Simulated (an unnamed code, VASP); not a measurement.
**MnAs: VASP beside the unnamed code**

One calculation is typed for both programs; each brings its own data sets and cutoff. How far apart do they land? The cell comes out of the VASP series on this material, whose earlier steps may have relaxed, scaled or displaced it; both programs get it as it stands.

Calculated with the unnamed code; plane waves, with VASP 6.6.1 beside it; relaxation of cell and atoms at PBEsol.

### Step 1. The starting structure

It takes space group P6_3/mmc (No. 194, hexagonal). Conventional cell: a = 3.582 Å, b = 3.582 Å, c = 5.342 Å, α = 90.00°, β = 90.00°, γ = 120.00°. As has 6 Mn at 2.46 Å nearest. Mn has 6 As at 2.46 Å and 2 Mn at 2.67 Å nearest. Farther neighbours are not listed.

### Step 2. The unnamed code: relaxation of cell and atoms, PBEsol

The unnamed code runs on its default PAW (the set named soft_2) files.

The relaxed volume is the usual yardstick between codes: its relative difference is about their pressure difference at one cell divided by the bulk modulus.

Contents of input.yaml:

```yaml
crystal:
  lattice:
    - [3.5817834865, 0.0, 0.0]
    - [-1.7908917433, 3.1019154902, 0.0]
    - [0.0, 0.0, 5.3419345149]
  atoms:
    - { symbol: As, position: [0.6666666667, 0.3333333333, 0.75] }
    - { symbol: As, position: [0.3333333333, 0.6666666667, 0.25] }
    - { symbol: Mn, position: [0.0, 0.0, 0.5], spin: 4.0 }
    - { symbol: Mn, position: [0.0, 0.0, 0.0], spin: 4.0 }
hamiltonian:
  xc: pbesol
  pseudopotentials: { kind: paw }
magnetization:
  spin_polarized: true
kpoints:
  mp_grid: { grid: [12, 12, 6] }
scf:
  occupations: { method: methfessel_paxton, width: 0.15 }
relax:
  f_tol: 0.01
  max_steps: 60
  cell: { stress_tol: 0.05 }
output:
  forces: true
  stress: true
  write_density: true
  write_potential: true
  elf: true
  volumetric_format: npy
```

Run with:

```console
$ dft run input.yaml --threads 4 --pin off --max-ram 9216MiB --backend cpu --events-out ev --progress --plain --runs-dir out
```

Numbers of over 12 decimals in the logs are rounded to 6 here.

The program printed:

```text
Engine: dft, x86_64-unknown-linux-gnu
Pseudopotentials: kind: paw
Pseudopotential: As, paw, valence charge 15, recommended cutoff 420 eV (normal), As.paw
Pseudopotential: Mn, paw, valence charge 15, recommended cutoff 420 eV (normal), Mn.paw
Functional definition: PBEsol
  exchange = pbesol_x
  correlation = pbesol_c
Crystal: 4 atoms, lattice volume = 59.351 Å³
Basis set: ecut = 420 eV, 1139 PW (Γ), exchange–correlation on 48×48×72 points (8 copies of the dense FFT grid, shifted against one another)
Bands: 41, of which v1, the nominal top of the filled ones, is band 30 counted from 1 (29 counted from 0)
Symmetry: 24 space group operations
Space group: P63/mmc (ITA 194), of the structure as read, at distance tolerance 3.9e-5 Å
Magnetic group: BNS 194.263 (UNI 1493), of the structure as read, at distance tolerance 3.9e-5 Å
k-points: 76 of 864
Non-local potential: As, projectors of the file, l = 0: 2, l = 1: 2, l = 2: 3, l = 3: 1
Non-local potential: Mn, projectors of the file, l = 0: 3, l = 1: 2, l = 2: 3, l = 3: 1
PAW form: soft (Blöchl's): semilocal exchange-correlation on the pseudo side does not see the compensation charge
PAW frozen core: As, regenerated for the run's functional, and the local potential with it (the file was generated under x = pbe(κ = 0.804, μ = 0.219515), c = pbe(β = 0.066725))
PAW frozen core: Mn, regenerated for the run's functional, and the local potential with it (the file was generated under x = pbe(κ = 0.804, μ = 0.219515), c = pbe(β = 0.066725))
PAW one-centre angular grid: As, 590 points (default); XC on 64 Gauss nodes
PAW one-centre angular grid: Mn, 590 points (default); XC on 64 Gauss nodes
Initial density: superposition of atomic densities (chi_scale 0.1, normalization cell)
Starting moments: Σ|m| = 8 μB on 2 of 4 sites
Initial wavefunctions: pseudopotential atomic-orbital guess
Functional: x = pbesol(κ = 0.804, μ = 0.123457), c = pbesol(β = 0.046)
iter 1 solved again at ethr=1.71e-3 eV; its pass at ethr=3.10e-3 eV (dr2=1.02e0 eV) is discarded
SCF iter   1: F=—  HF=-17362.679337 eV  |F-HF|=—  |Δ(HF+E_count)|=         —  Δρ=4.56e-2 (↑4.56e-2 ↓2.38e-2)  dr2=1.03e0  dr2_m=4.28e-1  M=6.602 μB ∫|m|=7.152 μB  β_m=0.30  ethr=1.71e-3  ⟨swp⟩=1.0  Hψ=28486  notcnv=0
Mixer restart at iter 1: flushing history
preconditioner: auto → Kerker (q_TF=auto, 2.733 Å⁻¹)  [metal: Δε(μ)=0.007 eV  Ē_g=9.417 eV  σ=0.150 eV  W_gap=0.03  n_scr=22 (ndim 8)  ℏωp=23.6 eV  f_vac=0.000  D(μ)=2.27/eV (n_scr^D=22)]
spin=Collinear: Kerker preconditioning applied to the charge; magnetization (m = ρ↑ − ρ↓) channel mixes plain (no charge-response kernel on spin).
SCF iter   2: F=—  HF=-17362.623800 eV  |F-HF|=—  |Δ(HF+E_count)|=   5.55e-2  Δρ=2.38e-2 (↑2.32e-2 ↓2.38e-2)  dr2=2.92e-1  dr2_m=2.24e-1  M=6.458 μB ∫|m|=7.070 μB  β_m=0.46  ethr=1.71e-3  ⟨swp⟩=2.1  Hψ=8140  notcnv=0
SCF iter   3: F=—  HF=-17363.398159 eV  |F-HF|=—  |Δ(HF+E_count)|=         —  Δρ=5.50e-2 (↑5.50e-2 ↓3.91e-2)  dr2=2.47e-1  dr2_m=1.16e0  M=5.424 μB ∫|m|=5.971 μB  β_m=1.00  ethr=4.86e-4  ⟨swp⟩=2.0  Hψ=8329  notcnv=0  defer=286
Mixer restart at iter 3: flushing history
SCF iter   4: F=—  HF=-17364.462545 eV  |F-HF|=—  |Δ(HF+E_count)|=    1.06e0  Δρ=3.75e-2 (↑3.75e-2 ↓2.37e-2)  dr2=2.12e0  dr2_m=2.90e-2  M=5.421 μB ∫|m|=6.054 μB  β_m=0.46  ethr=8.33e-5  ⟨swp⟩=2.6  Hψ=12957  notcnv=0  defer=327
SCF iter   5: F=—  HF=-17364.499260 eV  |F-HF|=—  |Δ(HF+E_count)|=   3.67e-2  Δρ=1.60e-2 (↑1.17e-2 ↓1.60e-2)  dr2=1.74e-1  dr2_m=8.70e-2  M=5.104 μB ∫|m|=5.666 μB  β_m=0.47  ethr=8.33e-5  ⟨swp⟩=3.1  Hψ=14694  notcnv=0  defer=550
SCF iter   6: F=—  HF=-17364.490647 eV  |F-HF|=—  |Δ(HF+E_count)|=   8.61e-3  Δρ=1.24e-2 (↑7.05e-3 ↓1.24e-2)  dr2=1.33e-1  dr2_m=4.02e-2  M=5.054 μB ∫|m|=5.610 μB  β_m=0.40  ethr=8.33e-5  ⟨swp⟩=2.1  Hψ=7851  notcnv=0  defer=544
SCF iter   7: F=—  HF=-17364.467662 eV  |F-HF|=—  |Δ(HF+E_count)|=   2.30e-2  Δρ=7.60e-3 (↑7.60e-3 ↓4.06e-3)  dr2=1.55e-2  dr2_m=1.46e-2  M=4.935 μB ∫|m|=5.467 μB  β_m=0.80  ethr=8.33e-5  ⟨swp⟩=2.0  Hψ=9175  notcnv=0  defer=547
SCF iter   8: F=—  HF=-17364.461790 eV  |F-HF|=—  |Δ(HF+E_count)|=   5.87e-3  Δρ=7.10e-4 (↑7.10e-4 ↓5.36e-4)  dr2=8.92e-4  dr2_m=8.45e-5  M=4.962 μB ∫|m|=5.490 μB  β_m=0.75  ethr=2.59e-5  ⟨swp⟩=2.0  Hψ=12655  notcnv=0  defer=544
SCF iter   9: F=—  HF=-17364.461640 eV  |F-HF|=—  |Δ(HF+E_count)|=   1.50e-4  Δρ=8.22e-4 (↑8.22e-4 ↓2.91e-4)  dr2=6.86e-4  dr2_m=8.40e-5  M=4.966 μB ∫|m|=5.494 μB  β_m=0.87  ethr=1.49e-6  ⟨swp⟩=2.5  Hψ=10352  notcnv=0  defer=545
SCF iter  10: F=—  HF=-17364.444980 eV  |F-HF|=—  |Δ(HF+E_count)|=         —  Δρ=7.99e-4 (↑3.53e-4 ↓7.99e-4)  dr2=2.13e-4  dr2_m=1.64e-4  M=4.979 μB ∫|m|=5.501 μB  β_m=0.87  ethr=1.14e-6  ⟨swp⟩=2.4  Hψ=8744  notcnv=0  defer=543
Mixer restart at iter 10: flushing history
iteration 10: the input's own smearing fills from here on; a Gaussian of 0.15 eV has filled iterations ahead of it
SCF iter  11: F=—  HF=-17364.445038 eV  |F-HF|=—  |Δ(HF+E_count)|=   5.87e-5  S|Δr|=    0.00e0  Δρ=7.42e-4 (↑7.42e-4 ↓1.12e-4)  dr2=2.37e-4  dr2_m=8.03e-5  M=4.985 μB ∫|m|=5.508 μB  β_m=0.94  ethr=3.55e-7  ⟨swp⟩=2.5  Hψ=10342  notcnv=0  defer=543
SCF iter  12: F=—  HF=-17364.445129 eV  |F-HF|=—  |Δ(HF+E_count)|=   9.02e-5  S|Δr|=    0.00e0  Δρ=7.21e-4 (↑4.86e-4 ↓7.21e-4)  dr2=7.41e-4  dr2_m=1.12e-5  M=4.991 μB ∫|m|=5.513 μB  β_m=0.74  ethr=3.55e-7  ⟨swp⟩=2.0  Hψ=10261  notcnv=0  defer=543
SCF iter  13: F=—  HF=-17364.445025 eV  |F-HF|=—  |Δ(HF+E_count)|=   1.04e-4  S|Δr|=    0.00e0  Δρ=1.62e-4 (↑1.62e-4 ↓7.47e-5)  dr2=3.14e-5  dr2_m=1.21e-6  M=4.994 μB ∫|m|=5.519 μB  β_m=0.70  ethr=3.55e-7  ⟨swp⟩=2.0  Hψ=10051  notcnv=0  defer=543
SCF iter  14: F=—  HF=-17364.445021 eV  |F-HF|=—  |Δ(HF+E_count)|=   3.39e-6  S|Δr|=    0.00e0  Δρ=6.72e-5 (↑6.72e-5 ↓1.73e-5)  dr2=3.63e-6  dr2_m=4.06e-7  M=4.995 μB ∫|m|=5.520 μB  β_m=0.72  ethr=5.24e-8  ⟨swp⟩=2.4  Hψ=8992  notcnv=0  defer=543
SCF iter  15: F=—  HF=-17364.445021 eV  |F-HF|=—  |Δ(HF+E_count)|=   4.03e-7  S|Δr|=    0.00e0  Δρ=1.19e-5 (↑5.71e-6 ↓1.19e-5)  dr2=1.19e-7  dr2_m=1.02e-8  M=4.996 μB ∫|m|=5.521 μB  β_m=0.86  ethr=6.06e-9  ⟨swp⟩=2.2  Hψ=7315  notcnv=0  defer=543
SCF iter  16: F=-17364.445021 eV  HF=-17364.445021 eV  |F-HF|=1.24e-10  |Δ(HF+E_count)|=   2.65e-8  S|Δr|=    0.00e0  Δρ=2.03e-6 (↑1.34e-6 ↓2.03e-6)  dr2=3.61e-9  dr2_m=7.46e-10  M=4.996 μB ∫|m|=5.521 μB  ethr=1.67e-10  ⟨swp⟩=6.8  Hψ=30932  notcnv=0
SCF 1 converged in 16 iterations: F = -17364.445021 eV  dr2 = 3.61e-9
  greatest PAW one-centre occupation: 1.002 electrons in one spin orbital (limit 2), on the Mn atom at site 3 (counted from 0), in its partial waves of l = 1
relax step   1: F+E_penalty+E_count = -17364.44502086 eV  Δ(F+E_penalty+E_count) = +0.000e0 eV  max|allowed force component| = 3.238e-17 eV/Å  Δτ_max = 0.0000 Å  P = -0.303 GPa  Ω = 59.351 Å³  (16 SCF iters, dr2 threshold 1.00e-7 eV, accepted)
[...]
relax step   2: F+E_penalty+E_count = -17364.44519682 eV  Δ(F+E_penalty+E_count) = -1.760e-4 eV  max|allowed force component| = 2.486e-17 eV/Å  Δτ_max = 0.0000 Å  P = -0.152 GPa  Ω = 59.250 Å³  energy of the carried Pulay correction = +2.273e-5 eV  (5 SCF iters, dr2 threshold 3.43e-7 eV, accepted)
[...]
relax step   3: F+E_penalty+E_count = -17364.44526971 eV  Δ(F+E_penalty+E_count) = -7.289e-5 eV  max|allowed force component| = 9.252e-18 eV/Å  Δτ_max = 0.0000 Å  P = -0.002 GPa  Ω = 59.150 Å³  energy of the carried Pulay correction = +4.537e-5 eV  (6 SCF iters, dr2 threshold 7.60e-8 eV, accepted)
[...]
relax step   4: F+E_penalty+E_count = -17364.44522672 eV  Δ(F+E_penalty+E_count) = +4.299e-5 eV  max|allowed force component| = 1.099e-17 eV/Å  Δτ_max = 0.0000 Å  P = -0.003 GPa  Ω = 59.150 Å³  stress off target by 4.84e-3 GPa  SCF on the basis re-selected at this cell (its energy is not comparable with the rows above)  (5 SCF iters)
basis re-selected at this cell: Δ(F+E_penalty+E_count) = +4.299e-5 eV, ΔP = -0.001 GPa vs the last step (what re-selecting the basis moved, of the pressure what is left beyond the Pulay correction that the steps carried, after the strain that the cell walked since its last selection, with what the two solves' SCF thresholds leave and, on support functions, any second-order correction that the steps lacked; it is no m [...]
SCF converged after 5 iterations
Stability not checked: this state was not tested for a lower state beside it, because cold or Methfessel-Paxton smearing, or corrected tetrahedra, fill the levels in a way that the test cannot read (fill_not_monotonic; see scf.lower_state_search)
Magnetization: 4.9568 μB (32.4784 up, 27.5216 down)
Absolute magnetization: 5.4724 μB (∫|ρ↑−ρ↓|, with the PAW one-centre terms)
Spin contamination: 0.1351 ħ² per cell (⟨S²⟩ above its minimum at these occupations)
Per-site moments (μB) at R_I (Å): [(-0.079420, 1.014333), (-0.079420, 1.014333), (2.446120, 1.014333), (2.446120, 1.014333)]
Free energy (F): -17364.445227 eV
Harris-Foulkes:  -17364.445227 eV  (|F-HF|=0.00e0)
Internal energy: -17364.444560 eV  (E = F + TS)
E sigma→0 (E₀):  -17364.445060 eV
Entropy (-TS):   -0.000667 eV (-0.167 meV/atom)
Fermi energy:    15.531601 eV
--- Per-component energies (eV) ---
  E_band       = -784.659226
  E_kinetic    = 824.975654
  E_local      = -6625.311494  (includes V_loc(G=0)·N_el)
  E_nonlocal   = -844.695693
  E_hartree    = 3227.712839
  E_xc         = -386.208957
  E_vxc        = -452.932937  (∫ρ·V_xc dr)
  E_paw        = -6132.180055  (= ΣΔE_a)
  E_vpaw       = -142.120483  (= ΣTr[D̂ρ^β])
  E_aug_tail   = -0.000000  (compensation charges beyond the density's cutoff)
  E_ewald      = -7431.009011
  E_core_change = 2.272158  (= ΣΔE_core)
  E_smearing   = -0.000667  (= −TS)
  E_closure    = 0.000000  (closes the sum)
  Σ components = -17364.445227   (vs F -17364.445227, Δ=0.00e0)
--- Forces (eV/Å), atoms counted from 1 ---
  atom   1  As     0.00000000    -0.00000000     0.00000000
  atom   2  As    -0.00000000     0.00000000     0.00000000
  atom   3  Mn     0.00000000     0.00000000     0.00000000
  atom   4  Mn     0.00000000    -0.00000000     0.00000000
  max |Σ_I F_I| component: 1.16e-17 eV/Å
--- Stress (GPa, compression-positive) ---
       -0.004842      -0.000000       0.000000
        0.000000      -0.004842       0.000000
        0.000000       0.000000       0.000831
  P = ⅓ Tr σ = -0.0030 GPa (-0.030 kbar)
--- Band table (eV; the first three rows and the last of 152) ---
  k-point 0 ↑: bands = [... 26 lower, 13.0525, 13.0525, 14.2184, 14.2184, 15.9798, 16.2227, 16.2227, 17.6137, ... 7 higher]
  k-point 1 ↑: bands = [... 26 lower, 12.8655, 12.8655, 13.9786, 13.9786, 15.7398, 16.6275, 16.6275, 16.9408, ... 7 higher]
  k-point 2 ↑: bands = [... 26 lower, 12.9333, 12.9333, 13.5851, 13.5851, 15.2621, 15.7202, 17.4285, 17.4285, ... 7 higher]
  k-point 75 ↓: bands = [... 26 lower, 15.6187, 15.6187, 15.6913, 15.6913, 16.5916, 16.5916, 16.8858, 16.8858, ... 7 higher]
--- Relaxed structure (3 steps of the walk, 3 accepted, 1 SCFs on fresh bases) ---
  F+E_penalty+E_count = -17364.44522672 eV   max|allowed force component| = 1.099e-17 eV/Å   (the final SCF, on the basis selected at the relaxed cell)
  cell:  # Å, volume = 59.1498 Å³
    - [3.578782, 2.8843254797854813e-11, 0.0]
    - [-1.789391, 3.099316, 0.0]
    - [0.0, 0.0, 5.332759]
  atoms:
    - { symbol: As, position: [0.666667, 0.333333, 0.750000] }
    - { symbol: As, position: [0.333333, 0.666667, 0.250000] }
    - { symbol: Mn, position: [0, 0, 0.500000] }
    - { symbol: Mn, position: [0, 0, 0.0] }
```

Elapsed: 12 s, on 4 threads of Intel Xeon 6975P-C (Granite Rapids), shared host; peak memory 0.67 GiB; 44 s of CPU time.

(Continued in part 2 of 2.)

[Lines on the potential files, build, host, timing and source positions are cut from VASP's logs without a mark.]

[Logs are printed without paths, hosts, clocks, repeated set-up lines and the standing remarks that a program may print on its own settings, such as how far it seeks lower states.]

[Hosts, paths, dates, database ids (printed as entryN), source tags and the programs' standing remarks are cut or masked in the printed files.]
